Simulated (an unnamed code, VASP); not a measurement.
**SiO2 (amorphous SiO2): VASP beside the unnamed code**

One calculation is typed for both programs; each brings its own data sets. How far apart do they land? The cell is taken from a series of runs on this material, whose earlier steps may have relaxed, scaled, displaced or heated it; both programs get it as it stands.

Calculated with the unnamed code; plane waves, with VASP 6.6.1 beside it; PBE.

## 1. Starting point

The cell holds 84 atoms: 28 Si and 56 O. Its edges and angles: a = 10.829 Å, b = 10.829 Å, c = 10.829 Å, α = 90.0°, β = 90.0°, γ = 90.0°. As first built, before any earlier steps moved the atoms or strained the cell (in the runner's words): 84 atoms (28 Si, 56 O) placed at random at 2.2 g/cm^3, melted at 5000 K for 10 ps at fixed volume with the Morse and Coulomb pair potential with partial charges (Pedone, Malavasi, Menziani, Cormack and Segre, J. Phys. Chem. B 110, 11780 (2006)). Quenched from 5000 K to 300 K at 50 K/ps and fixed volume, held 5 ps, then minimised at fixed cell.

## 2. VASP: single point, PBE, pair 1

With cell and atoms fixed, the geometry can't cause a difference; cores, projectors, grids and the points listed under the comparison can.

Lines of VASP's logs that name or quote its potential files are left out.

INCAR reads:

```
SYSTEM = SiO2
PREC = Accurate
ENCUT = 520
EDIFF = 1E-06
NELM = 120
ISMEAR = -1
SIGMA = 0.025
LREAL = Auto
ALGO = Normal
GGA = PE
NBANDS = 288
LORBIT = 11
LWAVE = .FALSE.
LCHARG = .FALSE.
ISIF = 2
LASPH = .TRUE.
GGA_COMPAT = .FALSE.
EFERMI = MIDGAP
NCORE = 2
```

POSCAR reads:

```
SiO2
1.0
   10.8288000000      0.0000000000      0.0000000000
    0.0000000000     10.8288000000      0.0000000000
    0.0000000000      0.0000000000     10.8288000000
Si O
28 56
Direct
    0.2522400000      0.2783800000      0.3678700000
    0.1078000000      0.7195400000      0.5704700000
    0.3218500000      0.9952300000      0.8056900000
    0.8042900000      0.0117800000      0.3605500000
    0.8515700000      0.3048700000      0.0684300000
    0.6763200000      0.0616700000      0.6164000000
    0.4183100000      0.8271800000      0.3292800000
    0.1968400000      0.8696400000      0.1612600000
    0.7113300000      0.2823000000      0.8106800000
    0.2181700000      0.5990300000      0.0146800000
    0.6676500000      0.8130800000      0.7726400000
    0.7820700000      0.5489200000      0.7130200000
    0.0755300000      0.9896400000      0.6664300000
    0.3207000000      0.5631700000      0.4436500000
    0.4351200000      0.7430800000      0.9313800000
    0.5868600000      0.6632700000      0.1854800000
    0.9936900000      0.1881400000      0.4595000000
    0.9783700000      0.7815800000      0.3196100000
    0.8636800000      0.5610800000      0.1942600000
    0.4760800000      0.1941100000      0.9651000000
    0.6196900000      0.1919900000      0.2122000000
    0.5522700000      0.4289000000      0.3657900000
    0.0581100000      0.1097500000      0.0414800000
    0.0062600000      0.6490500000      0.8405100000
    0.4123100000      0.0608900000      0.5208800000
    0.2559500000      0.3183500000      0.0807700000
    0.9109000000      0.9126500000      0.8761000000
    0.8272800000      0.4307600000      0.4600700000
    0.5839800000      0.2469100000      0.8791600000
    0.6436000000      0.9329000000      0.6877800000
    0.0539700000      0.6775600000      0.7011100000
    0.5468300000      0.7637600000      0.8393100000
    0.1314400000      0.8696400000      0.5928700000
    0.3344100000      0.1741200000      0.4514200000
    0.0994700000      0.8525000000      0.2730600000
    0.5095300000      0.7102000000      0.0649500000
    0.7213000000      0.6877100000      0.7079900000
    0.4579000000      0.4984000000      0.4630000000
    0.8605100000      0.8763500000      0.3272900000
    0.1052600000      0.5852300000      0.9230900000
    0.3338600000      0.8824800000      0.2186300000
    0.2039200000      0.7326100000      0.0904500000
    0.3399700000      0.6306100000      0.9315400000
    0.6807900000      0.4147600000      0.4353800000
    0.8127300000      0.2854200000      0.9234600000
    0.7275400000      0.1700000000      0.7085900000
    0.7104200000      0.4208200000      0.7511000000
    0.7677700000      0.8720200000      0.8711900000
    0.3832000000      0.2996700000      0.0094100000
    0.8400300000      0.5161800000      0.5801400000
    0.8875600000      0.4474900000      0.1011400000
    0.2692000000      0.2676700000      0.2210300000
    0.5414400000      0.2909700000      0.2993500000
    0.9617200000      0.0244900000      0.9574600000
    0.6933300000      0.0795800000      0.2822900000
    0.0146600000      0.7229500000      0.4526500000
    0.5520600000      0.7743000000      0.2839400000
    0.3485500000      0.8659400000      0.8827700000
    0.8841000000      0.5706900000      0.8192200000
    0.9548500000      0.2035300000      0.1039300000
    0.5497600000      0.1086600000      0.5517200000
    0.9795100000      0.7832900000      0.9022500000
    0.7308800000      0.6292400000      0.1644800000
    0.7295600000      0.2763400000      0.1515700000
    0.2282200000      0.4670400000      0.0844400000
    0.3647100000      0.0158600000      0.6588600000
    0.8653000000      0.4942300000      0.3307300000
    0.0416700000      0.1028000000      0.5767800000
    0.1142100000      0.2446700000      0.4013100000
    0.2231000000      0.6269800000      0.5388700000
    0.8982400000      0.3018100000      0.4848800000
    0.3510600000      0.6926600000      0.3659000000
    0.1583000000      0.2219000000      0.0129800000
    0.2633200000      0.4305200000      0.3935600000
    0.4206000000      0.9354700000      0.4332900000
    0.5393000000      0.1455700000      0.0948100000
    0.7636200000      0.0220400000      0.5042200000
    0.3977000000      0.0938100000      0.8873000000
    0.9500600000      0.9464700000      0.7341700000
    0.1455200000      0.9953300000      0.0947000000
    0.9248000000      0.0997100000      0.3629200000
    0.9544800000      0.6748000000      0.2174000000
    0.1738800000      0.0141500000      0.7805700000
    0.5458900000      0.5306900000      0.2517000000
```

KPOINTS reads:

```
Automatic mesh
0
Gamma
1 1 1
0 0 0
```

Potentials, in the order of the species: Si and O (PBE family, release 64).

Command:

```sh
$ mpirun -np 8 vasp_gam
```

Numbers of over 12 decimals in the logs are rounded to 6 here.

The program printed:

```text
[banner, memory and clock lines left out]
running    8 mpi-ranks, on    1 nodes
[...]
LDA part: xc-table for (Slater+PW92), standard interpolation
 POSCAR, INCAR and KPOINTS ok, starting setup
[...]
entering main loop
       N       E                     dE             d eps       ncg     rms          rms(c)
DAV:   1     0.414038580889E+04    0.41404E+04   -0.26146E+05   592   0.150E+03
DAV:   2    -0.366878488319E+03   -0.45073E+04   -0.43624E+04   720   0.368E+02
DAV:   3    -0.738641846427E+03   -0.37176E+03   -0.36928E+03   688   0.113E+02
DAV:   4    -0.746313004304E+03   -0.76712E+01   -0.76450E+01   712   0.176E+01
[...]
DAV:  17    -0.652859944510E+03    0.42832E-05   -0.17016E-05   680   0.116E-02    0.119E-02
DAV:  18    -0.652859941973E+03    0.25376E-05   -0.32163E-06   552   0.835E-03    0.446E-03
DAV:  19    -0.652859941483E+03    0.49036E-06   -0.35364E-06   592   0.587E-03
   1 F= -.65285994E+03 E0= -.65285994E+03  d E =0.000000E+00
```

Hardware: 8 MPI ranks of Intel Xeon 6975P-C (Granite Rapids), shared host.

From OUTCAR (step 2):

```text
  FREE ENERGIE OF THE ION-ELECTRON SYSTEM (eV)
  ---------------------------------------------------
  free  energy   TOTEN  =      -652.8599414825 eV

  energy  without entropy=     -652.8599414825  energy(sigma->0) =     -652.85994148
```

The run ends at a pressure of -0.32 GPa, with forces up to 2.9 eV/Å.

## 3. The unnamed code: single point, PBE, pair 1

The unnamed code runs on its default PAW (the set named soft_2) files.

The same cell, functional, mesh and smearing now go to the unnamed code, which takes its cutoff from its data sets.

input.yaml reads:

```yaml
crystal:
  lattice:
    - [10.8288, 0.0, 0.0]
    - [0.0, 10.8288, 0.0]
    - [0.0, 0.0, 10.8288]
  atoms:
    - { symbol: Si, position: [0.25224, 0.27838, 0.36787] }
    - { symbol: Si, position: [0.1078, 0.71954, 0.57047] }
    - { symbol: Si, position: [0.32185, 0.99523, 0.80569] }
    - { symbol: Si, position: [0.80429, 0.01178, 0.36055] }
    - { symbol: Si, position: [0.85157, 0.30487, 0.06843] }
    - { symbol: Si, position: [0.67632, 0.06167, 0.6164] }
    - { symbol: Si, position: [0.41831, 0.82718, 0.32928] }
    - { symbol: Si, position: [0.19684, 0.86964, 0.16126] }
    - { symbol: Si, position: [0.71133, 0.2823, 0.81068] }
    - { symbol: Si, position: [0.21817, 0.59903, 0.01468] }
    - { symbol: Si, position: [0.66765, 0.81308, 0.77264] }
    - { symbol: Si, position: [0.78207, 0.54892, 0.71302] }
    - { symbol: Si, position: [0.07553, 0.98964, 0.66643] }
    - { symbol: Si, position: [0.3207, 0.56317, 0.44365] }
    - { symbol: Si, position: [0.43512, 0.74308, 0.93138] }
    - { symbol: Si, position: [0.58686, 0.66327, 0.18548] }
    - { symbol: Si, position: [0.99369, 0.18814, 0.4595] }
    - { symbol: Si, position: [0.97837, 0.78158, 0.31961] }
    - { symbol: Si, position: [0.86368, 0.56108, 0.19426] }
    - { symbol: Si, position: [0.47608, 0.19411, 0.9651] }
    - { symbol: Si, position: [0.61969, 0.19199, 0.2122] }
    - { symbol: Si, position: [0.55227, 0.4289, 0.36579] }
    - { symbol: Si, position: [0.05811, 0.10975, 0.04148] }
    - { symbol: Si, position: [0.00626, 0.64905, 0.84051] }
    - { symbol: Si, position: [0.41231, 0.06089, 0.52088] }
    - { symbol: Si, position: [0.25595, 0.31835, 0.08077] }
    - { symbol: Si, position: [0.9109, 0.91265, 0.8761] }
    - { symbol: Si, position: [0.82728, 0.43076, 0.46007] }
    - { symbol: O, position: [0.58398, 0.24691, 0.87916] }
    - { symbol: O, position: [0.6436, 0.9329, 0.68778] }
    - { symbol: O, position: [0.05397, 0.67756, 0.70111] }
    - { symbol: O, position: [0.54683, 0.76376, 0.83931] }
    - { symbol: O, position: [0.13144, 0.86964, 0.59287] }
    - { symbol: O, position: [0.33441, 0.17412, 0.45142] }
    - { symbol: O, position: [0.09947, 0.8525, 0.27306] }
    - { symbol: O, position: [0.50953, 0.7102, 0.06495] }
    - { symbol: O, position: [0.7213, 0.68771, 0.70799] }
    - { symbol: O, position: [0.4579, 0.4984, 0.463] }
    - { symbol: O, position: [0.86051, 0.87635, 0.32729] }
    - { symbol: O, position: [0.10526, 0.58523, 0.92309] }
    - { symbol: O, position: [0.33386, 0.88248, 0.21863] }
    - { symbol: O, position: [0.20392, 0.73261, 0.09045] }
    - { symbol: O, position: [0.33997, 0.63061, 0.93154] }
    - { symbol: O, position: [0.68079, 0.41476, 0.43538] }
    - { symbol: O, position: [0.81273, 0.28542, 0.92346] }
    - { symbol: O, position: [0.72754, 0.17, 0.70859] }
    - { symbol: O, position: [0.71042, 0.42082, 0.7511] }
    - { symbol: O, position: [0.76777, 0.87202, 0.87119] }
    - { symbol: O, position: [0.3832, 0.29967, 0.00941] }
    - { symbol: O, position: [0.84003, 0.51618, 0.58014] }
    - { symbol: O, position: [0.88756, 0.44749, 0.10114] }
    - { symbol: O, position: [0.2692, 0.26767, 0.22103] }
    - { symbol: O, position: [0.54144, 0.29097, 0.29935] }
    - { symbol: O, position: [0.96172, 0.02449, 0.95746] }
    - { symbol: O, position: [0.69333, 0.07958, 0.28229] }
    - { symbol: O, position: [0.01466, 0.72295, 0.45265] }
    - { symbol: O, position: [0.55206, 0.7743, 0.28394] }
    - { symbol: O, position: [0.34855, 0.86594, 0.88277] }
    - { symbol: O, position: [0.8841, 0.57069, 0.81922] }
    - { symbol: O, position: [0.95485, 0.20353, 0.10393] }
    - { symbol: O, position: [0.54976, 0.10866, 0.55172] }
    - { symbol: O, position: [0.97951, 0.78329, 0.90225] }
    - { symbol: O, position: [0.73088, 0.62924, 0.16448] }
    - { symbol: O, position: [0.72956, 0.27634, 0.15157] }
    - { symbol: O, position: [0.22822, 0.46704, 0.08444] }
    - { symbol: O, position: [0.36471, 0.01586, 0.65886] }
    - { symbol: O, position: [0.8653, 0.49423, 0.33073] }
    - { symbol: O, position: [0.04167, 0.1028, 0.57678] }
    - { symbol: O, position: [0.11421, 0.24467, 0.40131] }
    - { symbol: O, position: [0.2231, 0.62698, 0.53887] }
    - { symbol: O, position: [0.89824, 0.30181, 0.48488] }
    - { symbol: O, position: [0.35106, 0.69266, 0.3659] }
    - { symbol: O, position: [0.1583, 0.2219, 0.01298] }
    - { symbol: O, position: [0.26332, 0.43052, 0.39356] }
    - { symbol: O, position: [0.4206, 0.93547, 0.43329] }
    - { symbol: O, position: [0.5393, 0.14557, 0.09481] }
    - { symbol: O, position: [0.76362, 0.02204, 0.50422] }
    - { symbol: O, position: [0.3977, 0.09381, 0.8873] }
    - { symbol: O, position: [0.95006, 0.94647, 0.73417] }
    - { symbol: O, position: [0.14552, 0.99533, 0.0947] }
    - { symbol: O, position: [0.9248, 0.09971, 0.36292] }
    - { symbol: O, position: [0.95448, 0.6748, 0.2174] }
    - { symbol: O, position: [0.17388, 0.01415, 0.78057] }
    - { symbol: O, position: [0.54589, 0.53069, 0.2517] }
kpoints:
  mp_grid: { grid: [1, 1, 1] }
hamiltonian:
  xc: pbe
scf:
  occupations: { method: fermi_dirac, width: 0.025 }
output:
  forces: true
```

Command:

```sh
$ dft run input.yaml --threads 4 --pin off --max-ram 8192MiB --backend cpu --events-out ev --progress --plain --runs-dir out
```

The program printed:

```text
Engine: dft, aarch64-unknown-linux-gnu
Pseudopotentials: kind: paw
Pseudopotential: Si, paw, valence charge 4, recommended cutoff 420 eV (normal), Si.paw
Pseudopotential: O, paw, valence charge 6, recommended cutoff 420 eV (normal), O.paw
Functional definition: PBE
  parameter kappa = 0.804
  parameter beta = 0.066725
  exchange = pbe_x(kappa = kappa, mu = beta*pi^2/3)
  correlation = pbe_c(beta = beta)
Crystal: 84 atoms, lattice volume = 1269.817 Å³
Basis set: ecut = 420 eV, 24837 PW (Γ), exchange–correlation on 150×150×150 points (8 copies of the dense FFT grid, shifted against one another)
Bands: 308, of which v1, the nominal top of the filled ones, is band 224 counted from 1 (223 counted from 0)
Symmetry: 1 space group operations
Space group: P1 (ITA 1), of the structure as read, at distance tolerance 1.1e-4 Å
k-points: 1
Non-local potential: Si, projectors of the file, l = 0: 2, l = 1: 2, l = 2: 2
Non-local potential: O, projectors of the file, l = 0: 2, l = 1: 2, l = 2: 1
PAW form: soft (Blöchl's): semilocal exchange-correlation on the pseudo side does not see the compensation charge
PAW one-centre angular grid: Si, 110 points (default); XC on 64 Gauss nodes
PAW one-centre angular grid: O, 110 points (default); XC on 64 Gauss nodes
Initial density: superposition of atomic densities (neutral atoms: chi_scale 0, normalization atom), corrected by the library's trained network
Initial wavefunctions: pseudopotential atomic-orbital guess
Functional: x = pbe(κ = 0.804, μ = 0.219515), c = pbe(β = 0.066725)
SCF iter   1: F=—  HF=-49662.812835 eV  |F-HF|=—  |Δ(HF+E_count)|=         —  Δρ=1.89e-3  dr2=3.29e-2  ethr=1.77e-3  ⟨swp⟩=7.0  Hψ=1542  notcnv=0  defer=49
preconditioner: auto → Resta (q_TF=auto, 2.293 Å⁻¹)  ε∞=2.9  [insulator: Δε(μ)=4.544 eV  Ē_g=16.097 eV  σ=0.025 eV  W_gap=1.00  n_scr=250 (ndim 8)  ℏωp=22.1 eV  f_vac=0.240  D(μ)=0.00/eV (n_scr^D=0)  ε∞_Penn≈2.9  vacuum switching on, ρ_ref=1.9e-2 e/Å³]
SCF iter   2: F=—  HF=-49662.816544 eV  |F-HF|=—  |Δ(HF+E_count)|=   3.71e-3  Δρ=9.10e-4  dr2=5.65e-3  ethr=7.33e-6  ⟨swp⟩=2.0  Hψ=529  notcnv=0  defer=78
SCF iter   3: F=—  HF=-49662.821758 eV  |F-HF|=—  |Δ(HF+E_count)|=   5.21e-3  Δρ=3.49e-4  dr2=1.18e-3  ethr=1.26e-6  ⟨swp⟩=2.0  Hψ=413  notcnv=0  defer=30
automatic band count: iteration 3 solves 260 bands in place of 308: the levels show a gap, and the empty bands left out lie too high to hold charge; the band table lists the bands solved (type scf.n_extra_bands for more)
SCF iter   4: F=—  HF=-49662.822343 eV  |F-HF|=—  |Δ(HF+E_count)|=   5.85e-4  Δρ=7.89e-5  dr2=6.32e-5  ethr=2.64e-7  ⟨swp⟩=2.0  Hψ=411  notcnv=0  defer=30
SCF iter   5: F=—  HF=-49662.821331 eV  |F-HF|=—  |Δ(HF+E_count)|=   1.01e-3  Δρ=3.85e-5  dr2=1.29e-5  ethr=1.41e-8  ⟨swp⟩=2.0  Hψ=454  notcnv=0  defer=30
SCF iter   6: F=—  HF=-49662.821331 eV  |F-HF|=—  |Δ(HF+E_count)|=   4.70e-7  Δρ=8.49e-6  dr2=6.24e-7  ethr=2.88e-9  ⟨swp⟩=2.0  Hψ=446  notcnv=0  defer=30
SCF iter   7: F=-49662.821331 eV  HF=-49662.821331 eV  |F-HF|=3.58e-8  |Δ(HF+E_count)|=   5.43e-7  Δρ=2.96e-6  dr2=8.75e-8  ethr=2.23e-11  ⟨swp⟩=4.0  Hψ=936  notcnv=0
SCF 1 converged in 7 iterations: F = -49662.821331 eV  dr2 = 8.75e-8
  greatest PAW one-centre occupation: 0.866 electrons in one spin orbital (limit 2), on the O atom at site 39 (counted from 0), in its partial waves of l = 0
SCF converged after 7 iterations
Free energy (F): -49662.821331 eV
Harris-Foulkes:  -49662.821331 eV  (|F-HF|=3.58e-8)
Internal energy: -49662.821331 eV  (E = F + TS)
E sigma→0 (E₀):  -49662.821331 eV
Fermi energy:    3.714070 eV
--- Per-component energies (eV) ---
  E_band       = -2584.856245
  E_kinetic    = 11235.437117
  E_local      = -35445.198154  (includes V_loc(G=0)·N_el)
  E_nonlocal   = 3351.276834
  E_hartree    = 13516.606880
  E_xc         = -5703.026116
  E_vxc        = -6618.063140  (∫ρ·V_xc dr)
  E_paw        = -23271.938598  (= ΣΔE_a)
  E_vpaw       = -2141.693364  (= ΣTr[D̂ρ^β])
  E_aug_tail   = 0.144329  (compensation charges beyond the density's cutoff)
  E_ewald      = -13346.123623
  E_smearing   = -0.000000  (= −TS)
  E_closure    = -0.000000  (closes the sum)
  Σ components = -49662.821331   (vs F -49662.821331, Δ=0.00e0)
--- Forces (eV/Å), atoms counted from 1 ---
  atom   1  Si     1.02139571     0.54689585     0.97266249
  atom   2  Si     0.08043542     1.42059353    -0.02564798
  atom   3  Si     0.36399064    -0.42574216    -1.33345786
  atom   4  Si     0.14671528     0.95652174     0.73125789
  atom   5  Si    -1.48203908    -0.61310240     0.00298869
  atom   6  Si    -0.76369105    -0.31413157     0.20657777
  atom   7  Si    -0.74916996    -1.54319388     0.25471195
  atom   8  Si    -0.50872155    -1.30231840     0.10334059
  atom   9  Si     0.13574245    -0.19981177     0.59816366
  atom  10  Si     0.89183149     1.95247092     0.51805314
  atom  11  Si     1.53260917     0.36837221     0.25331577
  atom  12  Si     0.07184869     0.10744252     0.23042708
  atom  13  Si     0.40022422    -1.32581616     0.40157926
  atom  14  Si     0.74001573     0.26355129    -1.19331947
  atom  15  Si    -0.16613462     1.27483464     1.17331255
  atom  16  Si    -0.79205286    -0.93215438     0.89807170
  atom  17  Si    -0.56390135    -0.62094122     0.70640451
  atom  18  Si     0.30010247     0.15393552     0.26610550
  atom  19  Si    -1.94806201    -0.61264431     1.89358404
  atom  20  Si     0.45688553    -0.45611400     0.50513968
  atom  21  Si     1.07148848     1.36314109    -0.34217410
  atom  22  Si     0.16552663     1.10304109    -1.31332244
  atom  23  Si    -0.15907216    -0.11923896     0.02278461
  atom  24  Si    -0.64076492     2.35524141    -1.63206945
[...]
atom  77  O      0.35384273    -0.50606176     0.22529750
  atom  78  O      0.00237552     0.30586917     0.34452169
  atom  79  O     -0.79439406     0.42805720    -0.26034450
  atom  80  O      0.23760390     0.44983243    -0.10082470
  atom  81  O      0.60706292     0.06335118    -1.08178122
  atom  82  O      0.73397788     0.27801290    -0.76728351
  atom  83  O     -0.11753181     0.62124869     0.81965407
  atom  84  O     -0.27368501    -0.05648989    -0.54660484
  max |Σ_I F_I| component: 3.97e-5 eV/Å
```

Wall time 8.9 s (4 threads of Arm Neoverse V1, shared host); peak memory 1.3 GiB.

In the SCF lines HF is the Harris–Foulkes energy and dr2 the Hartree energy of the density residual, in eV; the loop may stop once dr2 is under the threshold and the program's other checks hold. Hψ counts applications of the Hamiltonian.

## 4. Side by side

Known differences besides the potentials themselves: the cutoff is 420 eV in the unnamed code and 520 eV in VASP (PREC = Accurate, projectors in real space). Total energies have different zeros and are not compared.

The two programs side by side:

```csv
quantity,unnamed code,VASP,difference
gap on the k mesh (eV),4.548,4.550,-0.001
```

Forces on 9 of the 84 atoms, those with the largest forces and the largest differences (eV/Å; atoms numbered as in POSCAR):

```
atom        unnamed x, y, z           VASP x, y, z
 Si4    0.147, 0.957, 0.731    0.122, 0.925, 0.706
 Si7  -0.749, -1.543, 0.255  -0.744, -1.515, 0.274
Si10    0.892, 1.952, 0.518    0.881, 1.926, 0.533
Si13   0.400, -1.326, 0.402   0.413, -1.289, 0.383
Si15   -0.166, 1.275, 1.173   -0.148, 1.284, 1.168
Si19  -1.948, -0.613, 1.894  -1.939, -0.618, 1.862
Si21   1.071, 1.363, -0.342   1.058, 1.338, -0.321
Si24  -0.641, 2.355, -1.632  -0.618, 2.325, -1.619
Si27  0.609, -0.836, -1.714  0.593, -0.805, -1.677
```

The forces differ by 11 meV/Å r.m.s., which is 1.7 % of the r.m.s. force of 0.665 eV/Å (both taken over all components). A gap on the mesh is an upper bound, since the band edges may lie between its points.

(Part 1 of 2 ends here.)

[Lines on the potential files, build, host, timing and source positions are cut from VASP's logs without a mark.]

[Logs are printed without paths, hosts, clocks, repeated set-up lines and the standing remarks that a program may print on its own settings, such as how far it seeks lower states.]

[Hosts, paths, dates, database ids (printed as entryN), source tags and the programs' standing remarks are cut or masked in the printed files.]

[VASP runs that did not converge can be left out without a line of their own.]
